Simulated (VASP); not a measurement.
## Lattice of MnAs across functionals and dispersion corrections

How close do the usual functionals, with and without dispersion, come to the cell of MnAs? The levels: LDA, PBEsol, PBE, r2SCAN, PBE + D3(BJ), r2SCAN + rVV10, optB88-vdW and vdW-DF-cx. The start is a cell from a database of measured crystal structures.

Main program and level: VASP 6.6.1; LDA, DFT+U (Mn d 4 eV), spin-polarised from a ferromagnetic start; plane waves and PAW (Mn_pv, As), in the first sound run; inputs show where later runs differ.

**Measured values to reproduce.**

For MnAs, hexagonal NiAs-type (alpha) (phase-pure powder from solid-state synthesis, 298 K), “Local Symmetry Deviation from the Average Structure of MnAs Revealed by Pair Distribution Function” (2024, pmc:11337163) gives, by synchrotron powder XRD, Rietveld: lattice constant a (a of hexagonal cell) 3.72132 ± 3e-05 Å [room-temperature average structure; PDF shows local orthorhombic distortion]; lattice constant c (c of hexagonal cell) 5.70548 ± 2e-05 Å [room-temperature average structure; PDF shows local orthorhombic distortion].

The database entry behind the starting cell differs from later determinations by our own check (0.1 to 0.3 % short, probably kX units), so it need not match the best structure at ambient conditions.

### 1. Starting point

Symmetry: P6_3/mmc, No. 194, hexagonal system. The conventional cell has a = 3.710 Å, b = 3.710 Å, c = 5.691 Å, α = 90.00°, β = 90.00°, γ = 120.00°. Mn has 6 As at 2.57 Å and 2 Mn at 2.85 Å nearest. As has 6 Mn at 2.57 Å nearest. Farther neighbours are not listed.

Coordinates:

```xyz
4
Lattice="3.7100 0.0000 0.0000 -1.8550 3.2130 0.0000 0.0000 0.0000 5.6910" Properties=species:S:1:pos:R:3 pbc="T T T"
Mn    0.0000    0.0000    0.0000
Mn    0.0000    0.0000    2.8455
As    0.0000    2.1420    1.4227
As    1.8550    1.0710    4.2683
```

### 2. Magnetic order: ferromagnetic

The properties of a magnet depend on its order, so a few collinear patterns are compared first on the cell as listed, beginning with all moments parallel. LDA, the lowest rung, knows the local density alone. A Hubbard U penalises fractional filling of the localised shell, which semilocal functionals favour.

INCAR

```
SYSTEM = MnAs
PREC = Accurate
ENCUT = 400
EDIFF = 1E-06
NELM = 100
ISMEAR = -1
SIGMA = 0.05
LREAL = .FALSE.
ALGO = Normal
GGA = CA
NBANDS = 31
ISPIN = 2
MAGMOM = 4 4 0 0
LDAU = .TRUE.
LDAUTYPE = 2
LDAUL = 2 -1
LDAUU = 4 0
LDAUJ = 0 0
LDAUPRINT = 1
LASPH = .TRUE.
LMAXMIX = 4
LORBIT = 11
LWAVE = .FALSE.
LCHARG = .FALSE.
KPAR = 8
ISIF = 2
```

POSCAR

```
MnAs
1.0
    3.7100000000      0.0000000000      0.0000000000
   -1.8550000000      3.2129542480      0.0000000000
    0.0000000000      0.0000000000      5.6910000000
Mn As
2 2
Direct
    0.0000000000      0.0000000000      0.0000000000
    0.0000000000      0.0000000000      0.5000000000
    0.3333333333      0.6666666667      0.2500000000
    0.6666666667      0.3333333333      0.7500000000
```

KPOINTS

```
Automatic mesh
0
Gamma
7 7 4
0 0 0
```

PAW data sets: Mn_pv and As (PBE family, release 64).

Run with:

```sh
$ mpirun -np 8 vasp_std
```

Output:

```text
[banner, memory and clock lines left out]
running    8 mpi-ranks, on    1 nodes
 distrk:  each k-point on    1 cores,    8 groups
 distr:  one band on    1 cores,    1 groups

 POSCAR found type information on POSCAR MnAs
 POSCAR found :  2 types and       4 ions
|                                                                             |
|           W    W    AA    RRRRR   N    N  II  N    N   GGGG   !!!           |
|           W    W   A  A   R    R  NN   N  II  NN   N  G    G  !!!           |
|           W    W  A    A  R    R  N N  N  II  N N  N  G       !!!           |
|           W WW W  AAAAAA  RRRRR   N  N N  II  N  N N  G  GGG   !            |
|           WW  WW  A    A  R   R   N   NN  II  N   NN  G    G                |
|           W    W  A    A  R    R  N    N  II  N    N   GGGG   !!!           |
|                                                                             |
|     For optimal performance we recommend to set                             |
|       NCORE = 2 up to number-of-cores-per-socket                            |
|     NCORE specifies how many cores store one orbital (NPAR=cpu/NCORE).      |
|     This setting can greatly improve the performance of VASP for DFT.       |
|     The default, NCORE=1 might be grossly inefficient on modern             |
|     multi-core architectures or massively parallel machines. Do your        |
|     Unfortunately you need to use the default for GW and RPA                |
|     calculations (for HF NCORE is supported but not extensively tested      |
|     yet).                                                                   |
|                                                                             |

|                                                                             |
|               ----> ADVICE to this user running VASP <----                  |
|                                                                             |
|     You enforced a specific xc type in the INCAR file but a different       |
|     [... a line on the potential file left out ...]
|     I HOPE YOU KNOW WHAT YOU ARE DOING!                                     |
|                                                                             |

 LDA part: xc-table for (Slater(with rela. corr.)+CA(PZ))
 , standard interpolation
 POSCAR, INCAR and KPOINTS ok, starting setup
 FFT: planning ... GRIDC
 FFT: planning ... GRID_SOFT
 FFT: planning ... GRID
 WAVECAR not read
 entering main loop
       N       E                     dE             d eps       ncg     rms          rms(c)
DAV:   1     0.311446058798E+03    0.31145E+03   -0.16886E+04  3200   0.105E+03
DAV:   2    -0.967456811798E+01   -0.32112E+03   -0.30482E+03  3067   0.327E+02
DAV:   3    -0.267933756889E+02   -0.17119E+02   -0.16845E+02  3530   0.849E+01
DAV:   4    -0.270385462004E+02   -0.24517E+00   -0.24496E+00  3144   0.101E+01
DAV:   5    -0.270417643898E+02   -0.32182E-02   -0.32181E-02  3544   0.124E+00    0.169E+01
DAV:   6    -0.269280786846E+02    0.11369E+00   -0.20005E+01  3242   0.497E+01    0.195E+01
DAV:   7    -0.261056643657E+02    0.82241E+00   -0.43561E+00  3221   0.236E+01    0.745E+00
DAV:   8    -0.261658631073E+02   -0.60199E-01   -0.28044E-01  3462   0.405E+00    0.426E+00
DAV:   9    -0.261322693577E+02    0.33594E-01   -0.47753E-02  3595   0.206E+00    0.167E+00
DAV:  10    -0.261540206945E+02   -0.21751E-01   -0.18042E-02  3448   0.140E+00    0.477E-01
DAV:  11    -0.261554263704E+02   -0.14057E-02   -0.23314E-03  3517   0.324E-01    0.155E-01
DAV:  12    -0.261555307688E+02   -0.10440E-03   -0.30223E-04  3144   0.130E-01    0.641E-02
DAV:  13    -0.261555527922E+02   -0.22023E-04   -0.52988E-05  3680   0.442E-02    0.378E-02
DAV:  14    -0.261555614233E+02   -0.86311E-05   -0.78286E-06  3362   0.249E-02    0.234E-02
DAV:  15    -0.261555646543E+02   -0.32310E-05   -0.21605E-06  2750   0.134E-02    0.520E-03
DAV:  16    -0.261555648437E+02   -0.18940E-06   -0.11708E-06  1872   0.639E-03
   1 F= -.26155565E+02 E0= -.26149751E+02  d E =-.116277E-01  mag=     7.7827
```

Wall time 5.6 s (8 MPI ranks of Intel Xeon 6975P-C (Granite Rapids), shared host); peak memory 1.6 GiB; 38 s of CPU time.

Lines that name or quote the potential files are left out of all logs, and their timing lines are given in words.

From OUTCAR (step 2):

```text
ion  position               nearest neighbor table
   1  0.000  0.000  0.000-   3 2.57   4 2.57   3 2.57   4 2.57   4 2.57   3 2.57   2 2.85   2 2.85

  LATTYP: Found a hexagonal cell.
 ALAT       =     3.7100000000
 C/A-ratio  =     1.5339622642

 Subroutine GETGRP returns: Found 24 space group operations
 (whereof 12 operations were pure point group operations)

The static configuration has the point symmetry D_3d.
 The point group associated with its full space group is D_6h.

 Found     24 irreducible k-points:

   k-points           NKPTS =     24   k-points in BZ     NKDIM =     24   number of bands    NBANDS=     31

   dimension x,y,z NGX =    24 NGY =   24 NGZ =   40
   dimension x,y,z NGXF=    48 NGYF=   48 NGZF=   80

   ENCUT  =  400.0 eV  29.40 Ry    5.42 a.u.   6.05  6.05  9.28*2*pi/ulx,y,z

   NELECT =      36.0000    total number of electrons

 k-points in reciprocal lattice and weights: Automatic mesh
   0.00000000  0.00000000  0.00000000       0.005
   0.14285714  0.00000000  0.00000000       0.031
   0.28571429  0.00000000  0.00000000       0.031
   0.42857143  0.00000000  0.00000000       0.031
   0.14285714  0.14285714  0.00000000       0.031
   0.28571429  0.14285714  0.00000000       0.061
   0.42857143  0.14285714  0.00000000       0.031
   0.28571429  0.28571429  0.00000000       0.031
   0.00000000  0.00000000  0.25000000       0.010
[...]
0.42857143  0.14285714  0.50000000       0.031
   0.28571429  0.28571429  0.50000000       0.031

atom =   1  type =  1  l = 2

 onsite density matrix

spin component  1

  0.9015 -0.0000 -0.0000  0.0233 -0.0000
 -0.0000  0.8854 -0.0000 -0.0000  0.0233
 -0.0000 -0.0000  0.9167  0.0000 -0.0000
  0.0233 -0.0000  0.0000  0.8854  0.0000
 -0.0000  0.0233 -0.0000  0.0000  0.9015

spin component  2

  0.0907 -0.0000  0.0000 -0.0659  0.0000
 -0.0000  0.1315  0.0000  0.0000 -0.0659
  0.0000  0.0000  0.0856  0.0000 -0.0000
 -0.0659  0.0000  0.0000  0.1315  0.0000
  0.0000 -0.0659 -0.0000  0.0000  0.0907

 occupancies and eigenvectors

  o =  0.0421  v =  0.0000  0.0000  0.0000  0.0000  0.0000 -0.0000 -0.5936 -0.0000 -0.0000 -0.8048      0.0000  0.0000  0.0000  0.0000  0.0000  0.0000  0.0000  0.0000  0.0000  0.0000
  o =  0.0421  v =  0.0000  0.0000  0.0000  0.0000  0.0000  0.8048 -0.0000 -0.0000  0.5936 -0.0000      0.0000  0.0000  0.0000  0.0000  0.0000  0.0000  0.0000  0.0000  0.0000  0.0000
  o =  0.0856  v =  0.0000  0.0000  0.0000  0.0000  0.0000 -0.0000  0.0000 -1.0000 -0.0000  0.0000      0.0000  0.0000  0.0000  0.0000  0.0000  0.0000  0.0000  0.0000  0.0000  0.0000
  o =  0.1801  v =  0.0000  0.0000  0.0000  0.0000  0.0000  0.0000 -0.8048 -0.0000 -0.0000  0.5936      0.0000  0.0000  0.0000  0.0000  0.0000  0.0000  0.0000  0.0000  0.0000  0.0000
  o =  0.1801  v =  0.0000  0.0000  0.0000  0.0000  0.0000 -0.5936 -0.0000 -0.0000  0.8048  0.0000      0.0000  0.0000  0.0000  0.0000  0.0000  0.0000  0.0000  0.0000  0.0000  0.0000
  o =  0.8688  v =  0.0000  0.8142 -0.0000 -0.0000 -0.5805  0.0000  0.0000  0.0000  0.0000  0.0000      0.0000  0.0000  0.0000  0.0000  0.0000  0.0000  0.0000  0.0000  0.0000  0.0000
  o =  0.8688  v =  0.5805  0.0000  0.0000 -0.8142  0.0000  0.0000  0.0000  0.0000  0.0000  0.0000      0.0000  0.0000  0.0000  0.0000  0.0000  0.0000  0.0000  0.0000  0.0000  0.0000
  o =  0.9167  v =  0.0000  0.0000  1.0000  0.0000  0.0000  0.0000  0.0000  0.0000  0.0000  0.0000      0.0000  0.0000  0.0000  0.0000  0.0000  0.0000  0.0000  0.0000  0.0000  0.0000
  o =  0.9182  v =  0.0000  0.5805 -0.0000  0.0000  0.8142  0.0000  0.0000  0.0000  0.0000  0.0000      0.0000  0.0000  0.0000  0.0000  0.0000  0.0000  0.0000  0.0000  0.0000  0.0000
  o =  0.9182  v = -0.8142  0.0000  0.0000 -0.5805  0.0000  0.0000  0.0000  0.0000  0.0000  0.0000      0.0000  0.0000  0.0000  0.0000  0.0000  0.0000  0.0000  0.0000  0.0000  0.0000

atom =   2  type =  1  l = 2

 onsite density matrix

spin component  1

  0.9015  0.0000  0.0000 -0.0233 -0.0000
  0.0000  0.8854  0.0000  0.0000 -0.0233
  0.0000  0.0000  0.9167  0.0000 -0.0000
 -0.0233  0.0000  0.0000  0.8854 -0.0000
 -0.0000 -0.0233 -0.0000 -0.0000  0.9015

spin component  2

  0.0907  0.0000 -0.0000  0.0659  0.0000
  0.0000  0.1315 -0.0000 -0.0000  0.0659
 -0.0000 -0.0000  0.0856  0.0000 -0.0000
  0.0659 -0.0000  0.0000  0.1315  0.0000
  0.0000  0.0659 -0.0000  0.0000  0.0907

 occupancies and eigenvectors

  o =  0.0421  v =  0.0000  0.0000  0.0000  0.0000  0.0000  0.0000 -0.5936  0.0000 -0.0000  0.8048      0.0000  0.0000  0.0000  0.0000  0.0000  0.0000  0.0000  0.0000  0.0000  0.0000
  o =  0.0421  v =  0.0000  0.0000  0.0000  0.0000  0.0000 -0.8048  0.0000 -0.0000  0.5936  0.0000      0.0000  0.0000  0.0000  0.0000  0.0000  0.0000  0.0000  0.0000  0.0000  0.0000
  o =  0.0856  v =  0.0000  0.0000  0.0000  0.0000  0.0000  0.0000 -0.0000 -1.0000 -0.0000  0.0000      0.0000  0.0000  0.0000  0.0000  0.0000  0.0000  0.0000  0.0000  0.0000  0.0000
  o =  0.1801  v =  0.0000  0.0000  0.0000  0.0000  0.0000  0.0000 -0.8048  0.0000  0.0000 -0.5936      0.0000  0.0000  0.0000  0.0000  0.0000  0.0000  0.0000  0.0000  0.0000  0.0000
  o =  0.1801  v =  0.0000  0.0000  0.0000  0.0000  0.0000 -0.5936  0.0000  0.0000 -0.8048 -0.0000      0.0000  0.0000  0.0000  0.0000  0.0000  0.0000  0.0000  0.0000  0.0000  0.0000
  o =  0.8688  v =  0.0000 -0.8142 -0.0000 -0.0000 -0.5805  0.0000  0.0000  0.0000  0.0000  0.0000      0.0000  0.0000  0.0000  0.0000  0.0000  0.0000  0.0000  0.0000  0.0000  0.0000
  o =  0.8688  v = -0.5805  0.0000  0.0000 -0.8142 -0.0000  0.0000  0.0000  0.0000  0.0000  0.0000      0.0000  0.0000  0.0000  0.0000  0.0000  0.0000  0.0000  0.0000  0.0000  0.0000
  o =  0.9167  v =  0.0000 -0.0000  1.0000  0.0000  0.0000  0.0000  0.0000  0.0000  0.0000  0.0000      0.0000  0.0000  0.0000  0.0000  0.0000  0.0000  0.0000  0.0000  0.0000  0.0000
  o =  0.9182  v =  0.0000  0.5805  0.0000  0.0000 -0.8142  0.0000  0.0000  0.0000  0.0000  0.0000      0.0000  0.0000  0.0000  0.0000  0.0000  0.0000  0.0000  0.0000  0.0000  0.0000
  o =  0.9182  v = -0.8142 -0.0000 -0.0000  0.5805  0.0000  0.0000  0.0000  0.0000  0.0000  0.0000      0.0000  0.0000  0.0000  0.0000  0.0000  0.0000  0.0000  0.0000  0.0000  0.0000

 average (electrostatic) potential at core
       1 -67.8623       2 -67.8623       3 -47.3269       4 -47.3269

 E-fermi :   6.7424

 spin component 1
 k-point     1 :       0.0000    0.0000    0.0000
  band No.  band energies     occupation
    ...
     15       2.1065      1.00000
     16       2.1065      1.00000
     17       2.7924      1.00000
     18       2.7924      1.00000
     19       4.1839      1.00000
     20       7.1753      0.00017
     21       7.1753      0.00017
     22       8.1598      0.00000
     23       8.8407      0.00000
     24       8.8407      0.00000
    ...

 k-point     2 :       0.1429    0.0000    0.0000
  band No.  band energies     occupation
    ...
     17       2.7245      1.00000
     18       2.7859      1.00000
     19       4.1510      1.00000
     20       5.6125      1.00000
     21       6.5734      0.96703
     22       7.5405      0.00000
     23       8.2935      0.00000
     24       8.9484      0.00000
     25      11.4653      0.00000
     26      12.7472      0.00000
    ...

 k-point     3 :       0.2857    0.0000    0.0000
  band No.  band energies     occupation
    ...
     18       2.7717      1.00000
     19       3.7985      1.00000
     20       4.0193      1.00000
     21       5.4847      1.00000
     22       5.9090      1.00000
     23       8.0004      0.00000
     24       9.0827      0.00000
     25      11.1285      0.00000
     26      12.2744      0.00000
     27      12.3011      0.00000
    ...

 k-point     4 :       0.4286    0.0000    0.0000
  band No.  band energies     occupation
    ...
     18       2.7612      1.00000
     19       2.9957      1.00000
     20       3.5808      1.00000
     21       4.6436      1.00000
     22       4.7238      1.00000
     23       6.9680      0.01084
     24       9.1555      0.00000
     25      10.8751      0.00000
     26      11.3306      0.00000
     27      12.1584      0.00000
    ...

 k-point     5 :       0.1429    0.1429    0.0000
  band No.  band energies     occupation
    ...
     17       2.6480      1.00000
     18       2.7699      1.00000
     19       4.0917      1.00000
     20       4.2769      1.00000
     21       5.0804      1.00000
     22       7.6651      0.00000
     23       7.7335      0.00000
     24       8.2321      0.00000
     25      12.1751      0.00000
     26      12.8306      0.00000
    ...

 k-point     6 :       0.2857    0.1429    0.0000
  band No.  band energies     occupation
    ...
     18       2.7617      1.00000
     19       3.1333      1.00000
     20       3.9941      1.00000
     21       3.9961      1.00000
     22       6.0762      1.00000
     23       7.3749      0.00000
     24       7.7007      0.00000
     25      10.6835      0.00000
     26      12.2171      0.00000
     27      13.2762      0.00000
    ...

  Total        0.9742510      0.9742510      1.3953274      0.0000000      0.0000000      0.0000000
  in kB       23.0098838     23.0098838     32.9548747      0.0000000      0.0000000      0.0000000
  external PRESSURE =      26.3248808 kB  Pullay stress =       0.0000000 kB

  energy-cutoff  :      400.00
  volume of cell :       67.84
      direct lattice vectors                 reciprocal lattice vectors
     3.710000000  0.000000000  0.000000000     0.269541779  0.155620019  0.000000000
    -1.855000000  3.212954248  0.000000000     0.000000000  0.311240037  0.000000000
     0.000000000  0.000000000  5.691000000     0.000000000  0.000000000  0.175716043

 POSITION                                       TOTAL-FORCE (eV/Angst)
 -----------------------------------------------------------------------------------
      0.00000      0.00000      0.00000         0.000000      0.000000      0.000000
      0.00000      0.00000      2.84550         0.000000      0.000000      0.000000
     -0.00000      2.14197      1.42275         0.000000     -0.000000      0.000000
      1.85500      1.07098      4.26825        -0.000000      0.000000     -0.000000
 -----------------------------------------------------------------------------------
    total drift:                               -0.000000      0.000000      0.000000

  FREE ENERGIE OF THE ION-ELECTRON SYSTEM (eV)
  ---------------------------------------------------
  free  energy   TOTEN  =       -26.1555648437 eV

  energy  without entropy=      -26.1439371338  energy(sigma->0) =      -26.14975099

 total charge
# of ion       s       p       d       tot
------------------------------------------
    1        0.300   6.273   4.997  11.570
    2        0.300   6.273   4.997  11.570
    3        1.249   1.564   0.040   2.853
    4        1.249   1.564   0.040   2.853
--------------------------------------------------
tot          3.097  15.674  10.074  28.846

 magnetization (x)
# of ion       s       p       d       tot
------------------------------------------
    1        0.033   0.027   3.952   4.012
    2        0.033   0.027   3.952   4.012
    3        0.018  -0.202   0.010  -0.174
    4        0.018  -0.202   0.010  -0.174
--------------------------------------------------
tot          0.103  -0.351   7.923   7.676

[... 6 further parts left out ...]
```

The k-mesh is coarse for a metal. A U on the itinerant d states of such a compound is hard to justify; it moves the bands at the Fermi level and favours large moments. The PAW data sets were made with PBE, though LDA sets exist; this is a small mismatch. At this level the cell is under a pressure of 2.6 GPa, so at these settings it is away from equilibrium.

This step gave:

```
SCF cycles                                        : 16
electrons                                         : 36
bands                                             : 31
irreducible k-points                              : 24
symmetry operations                               : 24
free energy (TOTEN)                               : -26.16 eV
energy at zero smearing                           : -26.15 eV
Fermi energy                                      : 6.742 eV
pressure                                          : 2.632 GPa
moment of the cell, from the last line of the log : 7.783 μB
metallic                                          : yes
```

Spin moment in the PAW sphere by atom:

```csv
atom,spin moment in the PAW sphere (μB)
Mn1,4.01
Mn2,4.01
As3,-0.17
As4,-0.17
```

The run ends ferromagnetic with a largest moment of 4.01 μB, and the mesh shows no gap.

(Part 1 of 9 ends here.)

[Lines on the potential files, build, host, timing and source positions are cut from VASP's logs without a mark.]

[Logs are printed without paths, hosts, clocks, repeated set-up lines and the standing remarks that a program may print on its own settings, such as how far it seeks lower states.]

[Hosts, paths, dates, database ids (printed as entryN), source tags and the programs' standing remarks are cut or masked in the printed files.]

[A measured line is paired with the nearest computed mode of its activity, which favours agreement.]

[In band tables of VASP the shares of atoms and orbitals are scaled to a sum of 1 inside the atoms' spheres.]
